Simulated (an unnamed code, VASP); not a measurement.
# Cross-check of Na (bcc) between VASP and the unnamed code

One calculation is typed for both programs; each brings its own data sets. How far apart do they land? The cell is taken from a series of runs on this material, whose earlier steps may have relaxed, scaled, displaced or heated it; both programs get it as it stands.

Calculated with the unnamed code; plane waves, with VASP 6.6.1 beside it; PBE0.

### Step 1. Starting point

Symmetry: Im-3m, No. 229, cubic system. The conventional cell has a = 4.197 Å, b = 4.197 Å, c = 4.197 Å, α = 90.00°, β = 90.00°, γ = 90.00°. Nearest to Na lie 8 Na at 3.63 Å.

As a file:

```cif
data_structure
_symmetry_space_group_name_H-M 'P 1'
_symmetry_Int_Tables_number 1
_cell_length_a 3.6343
_cell_length_b 3.6343
_cell_length_c 3.6343
_cell_angle_alpha 109.471
_cell_angle_beta 109.471
_cell_angle_gamma 109.471
_cell_volume 36.95
loop_
_atom_site_label
_atom_site_type_symbol
_atom_site_fract_x
_atom_site_fract_y
_atom_site_fract_z
_atom_site_occupancy
Na1 Na 0.00000 0.00000 0.00000 1
```

### Step 2. VASP: single point, PBE0

A single point takes one fixed geometry, so differences don't come from the geometry; what else differs is listed under the comparison.

Lines of VASP's logs that name or quote its potential files are left out.

The run reads the wave functions of an earlier VASP run, which isn't shown here.

The input, INCAR:

```
SYSTEM = Na
PREC = Accurate
ENCUT = 400
EDIFF = 1E-06
NELM = 100
ISMEAR = -1
SIGMA = 0.05
LREAL = .FALSE.
ALGO = Normal
LHFCALC = .TRUE.
AEXX = 0.25
GGA = PE
LASPH = .TRUE.
NBANDS = 9
PRECFOCK = Fast
LORBIT = 11
LWAVE = .FALSE.
LCHARG = .FALSE.
KPAR = 8
ISIF = 2
```

The input, POSCAR:

```
Na
1.0
   -2.0982564196      2.0982564196      2.0982564196
    2.0982564196     -2.0982564196      2.0982564196
    2.0982564196      2.0982564196     -2.0982564196
Na
1
Direct
    0.0000000000      0.0000000000      0.0000000000
```

The input, KPOINTS:

```
Automatic mesh
0
Gamma
8 8 8
0 0 0
```

The projector-augmented-wave data sets are Na_pv (PBE family, release 64).

Command:

```bash
$ mpirun -np 8 vasp_std
```

Numbers of over 12 decimals in the logs are rounded to 6 here.

What it wrote:

```text
[banner, memory and clock lines left out]
running    8 mpi-ranks, on    1 nodes
 distrk:  each k-point on    1 cores,    8 groups
 distr:  one band on    1 cores,    1 groups

 POSCAR found type information on POSCAR Na
 POSCAR found :  1 types and       1 ions
|                                                                             |
|           W    W    AA    RRRRR   N    N  II  N    N   GGGG   !!!           |
|           W    W   A  A   R    R  NN   N  II  NN   N  G    G  !!!           |
|           W    W  A    A  R    R  N N  N  II  N N  N  G       !!!           |
|           W WW W  AAAAAA  RRRRR   N  N N  II  N  N N  G  GGG   !            |
|           WW  WW  A    A  R   R   N   NN  II  N   NN  G    G                |
|           W    W  A    A  R    R  N    N  II  N    N   GGGG   !!!           |
|                                                                             |
|     For optimal performance we recommend to set                             |
|       NCORE = 2 up to number-of-cores-per-socket                            |
|     NCORE specifies how many cores store one orbital (NPAR=cpu/NCORE).      |
|     This setting can greatly improve the performance of VASP for DFT.       |
|     The default, NCORE=1 might be grossly inefficient on modern             |
|     multi-core architectures or massively parallel machines. Do your        |
|     Unfortunately you need to use the default for GW and RPA                |
|     calculations (for HF NCORE is supported but not extensively tested      |
|     yet).                                                                   |
|                                                                             |

 LDA part: xc-table for (Slater+PW92), standard interpolation
 found WAVECAR, reading the header
 POSCAR, INCAR and KPOINTS ok, starting setup
 FFT: planning ... GRIDC
 FFT: planning ... GRID_SOFT
 FFT: planning ... GRID
 reading WAVECAR
 the WAVECAR file was read successfully
 initial charge from wavefunction
 entering main loop
       N       E                     dE             d eps       ncg     rms          rms(c)
DAV:   1    -0.156286900288E+01   -0.15629E+01   -0.11852E-01   522   0.308E+00    0.184E-01
DAV:   2    -0.156259390215E+01    0.27510E-03   -0.22907E-03   594   0.739E-01    0.954E-02
DAV:   3    -0.156231124387E+01    0.28266E-03   -0.68164E-04   587   0.476E-01    0.408E-02
DAV:   4    -0.156228335093E+01    0.27893E-04   -0.11292E-04   567   0.191E-01    0.189E-02
DAV:   5    -0.156228042901E+01    0.29219E-05   -0.12677E-05   584   0.630E-02    0.101E-02
DAV:   6    -0.156227966871E+01    0.76030E-06   -0.11808E-06   264   0.192E-02
   1 F= -.15622797E+01 E0= -.15601582E+01  d E =-.424291E-02
```

From OUTCAR (step 2):

```text
ion  position               nearest neighbor table
   1  0.000  0.000  0.000-

  LATTYP: Found a body centered cubic cell.
 ALAT       =     4.1965128392

 Subroutine GETGRP returns: Found 48 space group operations
 (whereof 48 operations were pure point group operations)

The static configuration has the point symmetry O_h .

 Found     29 irreducible k-points:

   k-points           NKPTS =     29   k-points in BZ     NKDIM =    512   number of bands    NBANDS=      9

   dimension x,y,z NGX =    24 NGY =   24 NGZ =   24
   dimension x,y,z NGXF=    48 NGYF=   48 NGZF=   48

   ENCUT  =  400.0 eV  29.40 Ry    5.42 a.u.   5.93  5.93  5.93*2*pi/ulx,y,z

   NELECT =       7.0000    total number of electrons

 k-points in reciprocal lattice and weights: Automatic mesh
   0.00000000  0.00000000  0.00000000       0.002
   0.12500000  0.00000000  0.00000000       0.023
   0.25000000  0.00000000  0.00000000       0.023
   0.37500000  0.00000000  0.00000000       0.023
   0.50000000  0.00000000  0.00000000       0.012
   0.12500000  0.12500000  0.00000000       0.047
   0.25000000  0.12500000 -0.00000000       0.094
   0.37500000  0.12500000  0.00000000       0.094
   0.25000000  0.25000000  0.00000000       0.047
[...]
0.50000000  0.50000000  0.37500000       0.023
   0.50000000  0.50000000  0.50000000       0.002

  exchange ACFDT corr.  =         0.00000000  see jH, gK, PRB 81, 115126

 average (electrostatic) potential at core
       1 -43.7068

 E-fermi :   0.6094

 k-point     1 :       0.0000    0.0000    0.0000
  band No.  band energies     occupation
      1     -27.9765      2.00000
      2     -27.9765      2.00000
      3     -27.9765      2.00000
      4      -3.9789      2.00000
      5      13.0916      0.00000
      6      13.0916      0.00000
      7      13.0917      0.00000
      8      14.0594      0.00000
      9      14.0594      0.00000

 k-point     2 :       0.1250    0.0000    0.0000
  band No.  band energies     occupation
      1     -27.9812      2.00000
      2     -27.9779      2.00000
      3     -27.9763      2.00000
      4      -3.6447      2.00000
      5      10.4169      0.00000
      6      11.8147      0.00000
      7      12.2974      0.00000
      8      12.6781      0.00000
      9      13.3555      0.00000

 k-point     3 :       0.2500    0.0000    0.0000
  band No.  band energies     occupation
      1     -27.9934      2.00000
      2     -27.9818      2.00000
      3     -27.9760      2.00000
      4      -2.6369      2.00000
      5       7.2112      0.00000
      6      10.5201      0.00000
      7      11.3263      0.00000
      8      11.4888      0.00000
      9      12.6370      0.00000

  Total       -0.0136477     -0.0136477     -0.0136477      0.0000000      0.0000000      0.0000000
  in kB       -0.5917456     -0.5917456     -0.5917456      0.0000000      0.0000000      0.0000000
  external PRESSURE =      -0.5917456 kB  Pullay stress =       0.0000000 kB

  energy-cutoff  :      400.00
  volume of cell :       36.95
      direct lattice vectors                 reciprocal lattice vectors
    -2.098256420  2.098256420  2.098256420     0.000000000  0.238293087  0.238293087
     2.098256420 -2.098256420  2.098256420     0.238293087  0.000000000  0.238293087
     2.098256420  2.098256420 -2.098256420     0.238293087  0.238293087  0.000000000

 POSITION                                       TOTAL-FORCE (eV/Angst)
 -----------------------------------------------------------------------------------
      0.00000      0.00000      0.00000        -0.000000      0.000000      0.000000
 -----------------------------------------------------------------------------------
    total drift:                               -0.000000      0.000000      0.000000

  FREE ENERGIE OF THE ION-ELECTRON SYSTEM (eV)
  ---------------------------------------------------
  free  energy   TOTEN  =        -1.5622796687 eV

  energy  without entropy=       -1.5580367607  energy(sigma->0) =       -1.56015821

 total charge
# of ion       s       p       d       tot
------------------------------------------
    1        0.098   5.972   0.000   6.069

[... 3 further parts left out ...]
```

The run ends at a pressure of -0.06 GPa.

### Step 3. The unnamed code: single point, PBE0

The unnamed code runs on its default PAW (the set named soft_2) files.

The same cell, functional, mesh and smearing now go to the unnamed code.

The input, input.yaml:

```yaml
crystal:
  lattice:
    - [-2.0982564196, 2.0982564196, 2.0982564196]
    - [2.0982564196, -2.0982564196, 2.0982564196]
    - [2.0982564196, 2.0982564196, -2.0982564196]
  atoms:
    - { symbol: Na, position: [0.0, 0.0, 0.0] }
basis:
  ecutwfc: 420
  xc_grid: 2
hamiltonian:
  xc: pbe0
kpoints:
  mp_grid: { grid: [8, 8, 8] }
scf:
  occupations: { method: fermi_dirac, width: 0.05 }
  max_iter: 150
output:
  forces: true
  stress: true
checkpoint:
  write: "../pbe0.run"
  compress: false
  write_wavefunctions: false
  write_every: 100000
```

Command:

```bash
$ dft run input.yaml --threads 4 --pin off --max-ram 9420MiB --backend cpu --events-out ev --progress --plain --runs-dir out
```

What it wrote:

```text
Warning: output.stress: scf.convergence.dr2_threshold = 1e-7 eV (the SCF's general default) is looser than the 1e-10 eV advised for a printed stress (1e-10 eV for each atom of the cell: 1). What an SCF threshold leaves in a stress goes as its square root, and in the free energy as the threshold itself, and one threshold admits the most on a small cell: [figures from the program's tests cut] Set scf.convergence.dr2_threshold to 1e-10 eV or tighter. The threshold is an SCF's pass mark: one that does not reach it within its budget of iterations ends unconverged, or closes short of it on a stop that the run arms, and scf.convergence.dr2_threshold's page says what that costs each kind of run
Warning: output.stress: scf.exx.energy_threshold = 1e-6 eV is looser than the 1e-8 eV advised for a stress under a hybrid functional (1e-8 eV for each atom of the cell: 1). Every SCF of the exchange loop can meet its threshold on dr2 while the loop round them stops early: no threshold on dr2 bounds what that leaves in the stress. Set scf.exx.energy_threshold to 1e-8 eV or tighter. The threshold is the loop's pass mark: a loop that does not reach it within its budget of cycles ends unconverged, and scf.exx.energy_threshold's page has the law
Engine: dft, aarch64-unknown-linux-gnu
Pseudopotentials: kind: paw
Pseudopotential: Na, paw, valence charge 9, recommended cutoff 420 eV (normal), Na.paw
Functional definition: PBE0
  parameter a = 0.25
  parameter kappa = 0.804
  parameter beta = 0.066725
  exchange = (1 - a)*pbe_x(kappa = kappa, mu = beta*pi^2/3) + a*exact_x
  correlation = pbe_c(beta = beta)
Crystal: 1 atoms, lattice volume = 36.952 Å³
Basis set: ecut = 420 eV, 683 PW (Γ), exchange–correlation on 50×50×50 points (8 copies of the dense FFT grid, shifted against one another)
Bands: 9, of which v1, the nominal top of the filled ones, is band 5 counted from 1 (4 counted from 0)
Symmetry: 48 space group operations
Space group: Im-3m (ITA 229), of the structure as read, at distance tolerance 3.3e-5 Å
k-points: 29 of 512
Non-local potential: Na, projectors of the file, l = 0: 3, l = 1: 2, l = 2: 1
PAW form: soft (Blöchl's): semilocal exchange-correlation on the pseudo side does not see the compensation charge
PAW frozen core: Na, regenerated for the run's functional, and the local potential with it (the file was generated under x = pbe(κ = 0.804, μ = 0.219515), c = pbe(β = 0.066725))
PAW one-centre angular grid: Na, 110 points (default); XC on 64 Gauss nodes
Initial density: superposition of atomic densities (neutral atoms: chi_scale 0, normalization atom), corrected by the library's trained network
Initial wavefunctions: pseudopotential atomic-orbital guess
Functional: x = pbe(κ = 0.804, μ = 0.219515), c = pbe(β = 0.066725), warm-up for x = 0.75 pbe(κ = 0.804, μ = 0.219515) + 0.25 exact, c = pbe(β = 0.066725)
SCF iter   1: F=—  HF=-1486.409011 eV  |F-HF|=—  |Δ(HF+E_count)|=         —  Δρ=3.12e-4  dr2=2.26e-5  ethr=1.77e-3  ⟨swp⟩=9.4  Hψ=1344  notcnv=0
preconditioner: auto → none  [insulator: Δε(μ)=0.254 eV  Ē_g=7.908 eV  σ=0.050 eV  W_gap=0.84  n_scr=12 (ndim 8)  ℏωp=6.1 eV  f_vac=0.000  D(μ)=0.64/eV (n_scr^D=0)]
SCF iter   2: F=—  HF=-1486.409123 eV  |F-HF|=—  |Δ(HF+E_count)|=   1.12e-4  Δρ=1.12e-4  dr2=4.23e-6  ethr=2.51e-7  ⟨swp⟩=3.2  Hψ=604  notcnv=0  defer=2
iter 3 solved again at ethr=2.13e-9 eV; its pass at ethr=4.70e-8 eV (dr2=1.92e-7 eV) is discarded
SCF iter   3: F=—  HF=-1486.409148 eV  |F-HF|=—  |Δ(HF+E_count)|=   2.42e-5  Δρ=2.98e-5  dr2=1.78e-7  ethr=2.13e-9  ⟨swp⟩=2.0  Hψ=834  notcnv=0
SCF iter   4: F=—  HF=-1486.409148 eV  |F-HF|=—  |Δ(HF+E_count)|=   2.44e-7  Δρ=2.73e-6  dr2=8.00e-10  ethr=1.97e-9  ⟨swp⟩=3.0  Hψ=525  notcnv=0
SCF iter   5: F=-1486.409148 eV  HF=-1486.409148 eV  |F-HF|=1.68e-11  |Δ(HF+E_count)|=  6.15e-10  Δρ=3.48e-7  dr2=1.85e-11  ethr=8.89e-12  ⟨swp⟩=2.6  Hψ=409  notcnv=0
SCF 1 converged in 5 iterations: F = -1486.409148 eV  dr2 = 1.85e-11
  greatest PAW one-centre occupation: 0.999 electrons in one spin orbital (limit 2), on the Na atom at site 0 (counted from 0), in its partial waves of l = 0
Initial density: handed on by an earlier stage of this run
Initial wavefunctions: those handed on with the density
Functional: x = 0.75 pbe(κ = 0.804, μ = 0.219515) + 0.25 exact, c = pbe(β = 0.066725)
Frozen-core exchange: fock
iter 1 solved again at ethr=4.55e-5 eV; its pass at ethr=1.00e-1 eV (dr2=4.10e-3 eV) is discarded
SCF iter   1: F=—  HF=-1486.667579 eV  |F-HF|=—  |Δ(HF+E_count)|=         —  Δρ=4.78e-3  dr2=4.19e-3  ethr=4.55e-5  ⟨swp⟩=3.7  Hψ=1189  notcnv=0
preconditioner: auto → none  [insulator: Δε(μ)=0.562 eV  Ē_g=9.224 eV  σ=0.050 eV  W_gap=0.88  n_scr=12 (ndim 8)  ℏωp=6.1 eV  f_vac=0.000  D(μ)=0.49/eV (n_scr^D=0)]
SCF iter   2: F=—  HF=-1486.665882 eV  |F-HF|=—  |Δ(HF+E_count)|=   1.70e-3  Δρ=1.46e-3  dr2=4.07e-4  ethr=4.42e-5  ⟨swp⟩=2.6  Hψ=528  notcnv=0
SCF iter   3: F=—  HF=-1486.665821 eV  |F-HF|=—  |Δ(HF+E_count)|=   6.04e-5  Δρ=4.92e-4  dr2=3.26e-5  ethr=4.47e-6  ⟨swp⟩=3.0  Hψ=525  notcnv=0
SCF iter   4: F=-1486.665782 eV  HF=-1486.665782 eV  |F-HF|=1.26e-7  |Δ(HF+E_count)|=   3.89e-5  Δρ=6.59e-5  dr2=6.82e-7  ethr=3.51e-7  ⟨swp⟩=3.0  Hψ=509  notcnv=0
SCF 2 stopped early in 4 iterations: F = -1486.665782 eV  dr2 = 6.82e-7
hybrid outer 1: dexx = +1.194e-3 eV, tail = 8.34e-6 eV
Frozen-core exchange: fock
SCF iter   1: F=—  HF=-1486.665706 eV  |F-HF|=—  |Δ(HF+E_count)|=         —  Δρ=5.51e-5  dr2=4.15e-7  ethr=4.63e-7  ⟨swp⟩=4.8  Hψ=724  notcnv=0
preconditioner: auto → none  [insulator: Δε(μ)=0.569 eV  Ē_g=9.226 eV  σ=0.050 eV  W_gap=0.87  n_scr=12 (ndim 8)  ℏωp=6.1 eV  f_vac=0.000  D(μ)=0.48/eV (n_scr^D=0)]
SCF iter   2: F=—  HF=-1486.665706 eV  |F-HF|=—  |Δ(HF+E_count)|=   2.17e-7  Δρ=1.07e-5  dr2=1.47e-8  ethr=4.49e-9  ⟨swp⟩=3.0  Hψ=523  notcnv=0
SCF iter   3: F=-1486.665706 eV  HF=-1486.665706 eV  |F-HF|=2.68e-9  |Δ(HF+E_count)|=   8.01e-9  Δρ=3.50e-6  dr2=2.29e-9  ethr=1.57e-10  ⟨swp⟩=3.3  Hψ=571  notcnv=0  defer=2
SCF 3 converged in 3 iterations: F = -1486.665706 eV  dr2 = 2.29e-9
  Residual-converged pass: ⟨swp⟩=2.2  Hψ=397  notcnv=0  max |occ|·‖R‖ = 2.3e-6 eV (tolerance 2.4e-6 eV)  dr2=2.29e-9  dr2_onsite=1.10e-9  max |Δocc| = 4.4e-14
hybrid outer 2: dexx = +6.029e-8 eV, tail = 8.02e-9 eV, Δε = 4.27e-3 eV (about 2.46e-4 eV left of the loop's levels)
hybrid SCF converged: 2 outer / 7 inner (+5 warm-up), last move |dexx| = 6.03e-8 eV, tail = 8.02e-9 eV
Stability not checked: this state was not tested for a lower state beside it, because the functional holds exact exchange (a hybrid, or Hartree-Fock), whose exchange loop this test does not read (fock_operator; see scf.lower_state_search)
Free energy (F): -1486.665706 eV
Frozen-core exchange: fock
Harris-Foulkes:  -1486.665706 eV  (|F-HF|=2.68e-9)
Internal energy: -1486.661481 eV  (E = F + TS)
E sigma→0 (E₀):  -1486.663593 eV
Entropy (-TS):   -0.004226 eV (-4.226 meV/atom)
Fermi energy:    2.002634 eV
--- Per-component energies (eV) ---
  E_band       = -271.812231
  E_kinetic    = 120.534216
  E_local      = -1444.017046  (includes V_loc(G=0)·N_el)
  E_nonlocal   = 115.284627
  E_hartree    = 529.009165
  E_xc         = -29.515020
  E_vxc        = -37.904127  (∫ρ·V_xc dr)
  E_exx        = -46.212634  (= α·E_x^exact, valence–valence)
  E_paw        = -225.970712  (= ΣΔE_a)
  E_vpaw       = 8.698575  (= ΣTr[D̂ρ^β])
  E_aug_tail   = -0.000031  (compensation charges beyond the density's cutoff)
  E_ewald      = -505.741023
  E_core_change = -0.033023  (= ΣΔE_core)
  E_smearing   = -0.004226  (= −TS)
  E_closure    = -0.000000  (closes the sum)
  Σ components = -1486.665706   (vs F -1486.665706, Δ=0.00e0)
--- Forces (eV/Å), atoms counted from 1 ---
  atom   1  Na    -0.00000000     0.00000000     0.00000000
  max |Σ_I F_I| component: 3.48e-30 eV/Å
--- Stress (GPa, compression-positive) ---
        0.174877      -0.000000       0.000000
        0.000000       0.174877      -0.000000
        0.000000      -0.000000       0.174877
  P = ⅓ Tr σ = 0.1749 GPa (1.749 kbar)
--- Band table (eV; the first three rows and the last of 29) ---
  k-point 0: bands = ["-56.3526", "-26.4998", "-26.4998", "-26.4998", "-2.5517", "14.4622", "14.4622"]
  k-point 1: bands = ["-56.3523", "-26.5049", "-26.5014", "-26.4997", "-2.2298", "11.8151", "13.1998"]
  k-point 2: bands = ["-56.3517", "-26.5170", "-26.5053", "-26.4995", "-1.2207", "8.6184", "11.9091"]
  k-point 28: bands = ["-56.3492", "-26.5237", "-26.5237", "-26.5237", "7.0251", "7.0251", "7.4761"]
  guard bands above this table: 2 of the run's 9 bands. The solve was not asked for them (output.publish_guard_bands: true or output.eigenvalues: true publishes all)
```

Wall time 28 s (4 threads of Arm Neoverse V2, overloaded host).

Reading the cycles: dr2 is the Hartree energy of the density residual (eV), the measure of convergence; HF is the Harris–Foulkes estimate of the energy, which meets the free energy F at convergence.

The run ends at a pressure of 0.17 GPa.

### Step 4. Comparison

Known differences besides the potentials themselves: exact exchange at q = 0 is treated differently, which shows on coarse meshes; VASP keeps PBE cores, the unnamed code makes them for the functional; the data sets hold 9 valence electrons in the unnamed code (on its default PAW (the set named soft_2) files) and 7 in VASP; the cutoff is 420 eV in the unnamed code and 400 eV in VASP; VASP takes a coarser grid for exact exchange (PRECFOCK = Fast). Total energies have different zeros and are not compared.

The two programs side by side:

```tsv
quantity	unnamed code	VASP	difference
pressure (GPa)	0.17	-0.06	+0.23
```

### Step 5. Summary of results

- difference in pressure (single point, PBE0): 0.23 GPa

The difference in pressure is 0.23 GPa (single point, PBE0), within the 1 GPa picked in this series as the mark of a large difference. The data sets hold unlike numbers of valence electrons (9 in the unnamed code and 7 in VASP), so part of the differences may come from the potentials. How closely two codes agree says nothing of how well the functional describes the real material.

[Lines on the potential files, build, host, timing and source positions are cut from VASP's logs without a mark.]

[Logs are printed without paths, hosts, clocks, repeated set-up lines and the standing remarks that a program may print on its own settings, such as how far it seeks lower states.]

[Hosts, paths, dates, database ids (printed as entryN), source tags and the programs' standing remarks are cut or masked in the printed files.]

[VASP runs that did not converge can be left out without a line of their own.]
